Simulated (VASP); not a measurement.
# CaMn2As2 (P-3m1) in VASP: single point with r2SCAN

Aim: the single point of CaMn2As2 with r2SCAN.

All numbers are computed with VASP 6.6.1; they aren't measurements. Logs are shortened: lines on timing, memory, paths and dates and some standing lists are left out, and cuts for length are marked.

### 1 The cell of the first run

Symmetry: P-3m1, No. 164, trigonal system. The conventional cell has a = 4.286 Å, b = 4.286 Å, c = 7.069 Å, α = 90.00°, β = 90.00°, γ = 120.00°. Within 4.0 Å of Ca (site symmetry -3m) lie 6 As at 3.06 Å and 6 Mn at 3.59 Å. Within 3.4 Å of Mn (site symmetry 3m) lie 4 As at 2.60 to 2.67 Å and 3 Mn at 3.10 Å. Within 3.4 Å of As (site symmetry 3m) lie 4 Mn at 2.60 to 2.67 Å and 3 Ca at 3.06 Å.

### 2 Single point, r2SCAN, collinear spin, ferromagnetic start

POSCAR

```
CaMn2As2
1.0
    4.2859197699      0.0000000000      0.0000000000
   -2.1429598850      3.7117153993      0.0000000000
    0.0000000000      0.0000000000      7.0694796416
Ca Mn As
1 2 2
Direct
    0.0000000000      0.0000000000      0.0000000000
    0.3333333333      0.6666666667      0.6321623453
    0.6666666667      0.3333333333      0.3678376547
    0.6666666667      0.3333333333      0.7461252822
    0.3333333333      0.6666666667      0.2538747178
```

INCAR.step1

```
SYSTEM = CaMn2As2
ALGO = Normal
EDIFF = 1E-4
ENCUT = 520
GGA = PE
ISMEAR = 0
ISPIN = 2
LASPH = .TRUE.
LCHARG = .FALSE.
LMAXMIX = 4
LREAL = .FALSE.
LWAVE = .TRUE.
MAGMOM = 0 4.14 4.14 0 0
NBANDS = 35
NELM = 150
PREC = Accurate
SIGMA = 0.1
```

INCAR.step2

```
SYSTEM = CaMn2As2
ALGO = Normal
EDIFF = 1E-7
ENCUT = 520
ISIF = 2
ISMEAR = 0
ISPIN = 2
ISTART = 1
LASPH = .TRUE.
LCHARG = .TRUE.
LELF = .TRUE.
LMAXMIX = 4
LMIXTAU = .TRUE.
LORBIT = 11
LREAL = .FALSE.
LVHAR = .TRUE.
LWAVE = .FALSE.
MAGMOM = 0 4.14 4.14 0 0
METAGGA = R2SCAN
NBANDS = 35
NELM = 150
PREC = Accurate
SIGMA = 0.1
```

KPOINTS

```
k-points
0
G
  6 6 4
  0 0 0
```

Potentials or basis: VASP PAW PBE potentials, release 64 (Ca_sv, Mn_pv, As).

Started as:

```bash
cat potpaw_PBE.64/Ca_sv/POTCAR potpaw_PBE.64/Mn_pv/POTCAR potpaw_PBE.64/As/POTCAR > POTCAR
cp INCAR.step1 INCAR
mpirun -np 1 vasp_std > vasp.out
cp INCAR.step2 INCAR
mpirun -np 1 vasp_std > vasp.out
```

OUTCAR:

```text
SYSTEM = CaMn2As2
   EDIFF = 1E-7
   ENCUT = 520
   ISIF = 2
   ISMEAR = 0
   ISPIN = 2
   ISTART = 1
   LASPH = .TRUE.
   LORBIT = 11
   LREAL = .FALSE.
   METAGGA = R2SCAN
   NELM = 150
   PREC = Accurate

 ion  position               nearest neighbor table
   1  0.000  0.000  0.000-
   2  0.333  0.667  0.632-   4 2.60   4 2.60   4 2.60   5 2.67   3 3.10   3 3.10   3 3.10
   3  0.667  0.333  0.368-   5 2.60   5 2.60   5 2.60   4 2.67   2 3.10   2 3.10   2 3.10
   4  0.667  0.333  0.746-   2 2.60   2 2.60   2 2.60   3 2.67
   5  0.333  0.667  0.254-   3 2.60   3 2.60   3 2.60   2 2.67

  LATTYP: Found a hexagonal cell.
 ALAT       =     4.2859197699
 C/A-ratio  =     1.6494661639

  Lattice vectors:

 A1 = (   4.2859197699,   0.0000000000,   0.0000000000)
 A2 = (  -2.1429598850,   3.7117153993,   0.0000000000)
 A3 = (   0.0000000000,   0.0000000000,   7.0694796416)

Analysis of symmetry for initial positions (statically):
=====================================================================
 Subroutine PRICEL returns:
 Original cell was already a primitive cell.

 Routine SETGRP: Setting up the symmetry group for a
 hexagonal supercell.

 Subroutine GETGRP returns: Found 12 space group operations
 (whereof 12 operations were pure point group operations)
 out of a pool of 24 trial point group operations.

The static configuration has the point symmetry D_3d.

Analysis of symmetry for dynamics (positions and initial velocities):
=====================================================================
 Subroutine PRICEL returns:
 Original cell was already a primitive cell.

 Routine SETGRP: Setting up the symmetry group for a
 hexagonal supercell.

 Subroutine GETGRP returns: Found 12 space group operations
 (whereof 12 operations were pure point group operations)
 out of a pool of 24 trial point group operations.

The dynamic configuration has the point symmetry D_3d.

Analysis of structural, dynamic, and magnetic symmetry:
=====================================================================
 Subroutine PRICEL returns:
 Original cell was already a primitive cell.

 Routine SETGRP: Setting up the symmetry group for a
 hexagonal supercell.

 Subroutine GETGRP returns: Found 12 space group operations
 (whereof 12 operations were pure point group operations)
 out of a pool of 24 trial point group operations.

The overall configuration has the point symmetry D_3d.

 Subroutine INISYM returns: Found 12 space group operations
[... 130 lines left out ...]
   IVDW    =     0    specifies the selected vdW correction
   LEPSILON=     F    determine dielectric tensor
   LRPA    =     F    only Hartree local field effects (RPA)
 spin polarized calculation
 Gauss-broadening in eV      SIGMA  =   0.10
  energy-cutoff  :      520.00
  volume of cell :      112.46
 maximum number of plane-waves:      3048
   NGX = 15   NGY = 15   NGZ = 27

 number of electron      46.0000006 magnetization       9.8115865

 Free energy of the ion-electron system (eV)
  ---------------------------------------------------
  ext. energy  EPLUGINS =         0.00000000
  ---------------------------------------------------
  free energy    TOTEN  =       -70.03309251 eV

  energy without entropy =      -70.02364178  energy(sigma->0) =      -70.02836715

 E-fermi :   4.7885     XC(G=0): -10.2434

 val. band max:        4.7526043247   @ k =   0.1667   0.0000   0.0000
 cond. band min:       4.7888047677   @ k =   0.0000   0.1667   0.2500
 fundamental gap:      0.0362004430
 Fermi energy:         4.7884551108

 spin component 1

 k-point     1 :       0.0000    0.0000    0.0000
  band No.  band energies     occupation
      1     -48.7131      1.00000
      2     -48.6975      1.00000
      3     -48.6829      1.00000
      4     -48.6828      1.00000
      5     -48.6692      1.00000
      6     -48.6691      1.00000
[... 901 lines left out ...]
     34       9.5263      0.00000
     35       9.8404      0.00000
 Fermi energy:         4.7884551108

 spin component 2

 k-point     1 :       0.0000    0.0000    0.0000
  band No.  band energies     occupation
      1     -42.6883      1.00000
      2     -42.6805      1.00000
      3     -42.6803      1.00000
      4     -42.6690      1.00000
      5     -42.6630      1.00000
      6     -42.6628      1.00000
[... 901 lines left out ...]
     34      10.3191      0.00000
     35      10.3192      0.00000

------------------------ aborting loop because EDIFF is reached ----------------------------------------

  FORCE on cell =-STRESS in cart. coord.  units (eV):
  Direction    XX          YY          ZZ          XY          YZ          ZX
  --------------------------------------------------------------------------------------
  -------------------------------------------------------------------------------------
  Total       -0.0349308     -0.0349308      0.1414854      0.0000000      0.0000000     -0.0000000
  in kB       -0.4976374     -0.4976374      2.0156537      0.0000000      0.0000000     -0.0000000
  external PRESSURE =       0.3401263 kB  Pullay stress =       0.0000000 kB

 VOLUME and BASIS-vectors are now :
 -----------------------------------------------------------------------------
  energy-cutoff  :      520.00
  volume of cell :      112.46
      direct lattice vectors                 reciprocal lattice vectors
     4.285919770  0.000000000  0.000000000     0.233322146  0.134708604  0.000000000
    -2.142959885  3.711715399  0.000000000     0.000000000  0.269417208  0.000000000
     0.000000000  0.000000000  7.069479642     0.000000000  0.000000000  0.141453127

 POSITION                                       TOTAL-FORCE (eV/Angst)
 -----------------------------------------------------------------------------------
      0.00000      0.00000      0.00000        -0.000000      0.000000      0.000000
     -0.00000      2.47448      4.46906         0.000000      0.000000     -0.024777
      2.14296      1.23724      2.60042        -0.000000     -0.000000      0.024777
      2.14296      1.23724      5.27472        -0.000000     -0.000000     -0.015217
     -0.00000      2.47448      1.79476        -0.000000      0.000000      0.015217
 -----------------------------------------------------------------------------------
    total drift:                               -0.000000      0.000000      0.000000

  FREE ENERGIE OF THE ION-ELECTRON SYSTEM (eV)
  ---------------------------------------------------
  free  energy   TOTEN  =       -70.0330925074 eV

  energy  without entropy=      -70.0236417828  energy(sigma->0) =      -70.02836715

 total charge

# of ion       s       p       d       tot
------------------------------------------
    1        2.028   5.849   0.233   8.110
    2        0.289   6.212   4.864  11.365
    3        0.289   6.212   4.864  11.365
    4        1.192   1.689   0.021   2.901
    5        1.192   1.689   0.021   2.901
--------------------------------------------------
tot          4.988  21.651  10.002  36.642

 magnetization (x)

# of ion       s       p       d       tot
------------------------------------------
    1        0.003   0.003   0.052   0.058
    2        0.049   0.061   4.251   4.362
    3        0.049   0.061   4.251   4.362
    4        0.009   0.008   0.012   0.029
    5        0.009   0.008   0.012   0.029
--------------------------------------------------
tot          0.120   0.142   8.578   8.841
```

It took 7 min on 1 thread of Intel Xeon Platinum 8488C (Sapphire Rapids), shared host; peak memory 0.39 GiB.

Results:

* Free energy: -70.0331 eV
* Pressure: 0.0 GPa
* Largest force: 0.025 eV/Å
* Net moment: 9.81 μB per cell
* Site moments: Ca +0.06; Mn +4.36; As +0.03 μB
* Valence electrons inside the program's atomic spheres: Ca 8.11; Mn 11.37; As 2.90

Forces on the atoms (eV/Å):
```
Ca   0.000  0.000  0.000
Mn   0.000  0.000 -0.025
Mn   0.000  0.000  0.025
As   0.000  0.000 -0.015
As   0.000  0.000  0.015
```

Levels at points of the mesh, in eV from the Fermi level:
Spin up:
| k point | band 25 | band 26 | band 27 | band 28 | band 29 | band 30 | band 31 | band 32 |
| --- | --- | --- | --- | --- | --- | --- | --- | --- |
| (0.00, 0.00, 0.00) | -0.82 | 0.33 | 0.50 | 0.50 | 1.18 | 1.79 | 2.44 | 2.80 |
| (0.50, 0.00, 0.00) | -2.66 | -2.27 | -1.96 | -0.90 | 1.63 | 3.04 | 3.48 | 4.35 |
| (0.00, 0.00, 0.50) | -0.39 | -0.39 | -0.19 | -0.19 | 1.70 | 2.06 | 2.88 | 2.88 |
| (0.50, 0.00, 0.50) | -2.42 | -2.37 | -0.73 | -0.72 | 1.61 | 2.24 | 2.67 | 3.59 |
Spin down:
```tsv
k point	band 15	band 16	band 17	band 18	band 19	band 20	band 21	band 22
(0.00, 0.00, 0.00)	-2.55	-2.28	-2.28	-2.04	0.53	0.53	1.34	1.75
(0.50, 0.00, 0.00)	-3.16	-2.84	-2.52	-2.48	-0.13	0.57	0.77	1.18
(0.00, 0.00, 0.50)	-2.62	-2.62	-2.21	-2.21	0.80	0.80	1.36	1.36
(0.50, 0.00, 0.50)	-2.60	-2.59	-2.58	-2.41	0.23	0.54	0.55	0.92
```

Caveat: the PAW data sets were made with another functional, which shifts forces and pressure a little; the run started ferromagnetic, and an antiferromagnetic order may lie lower in energy.
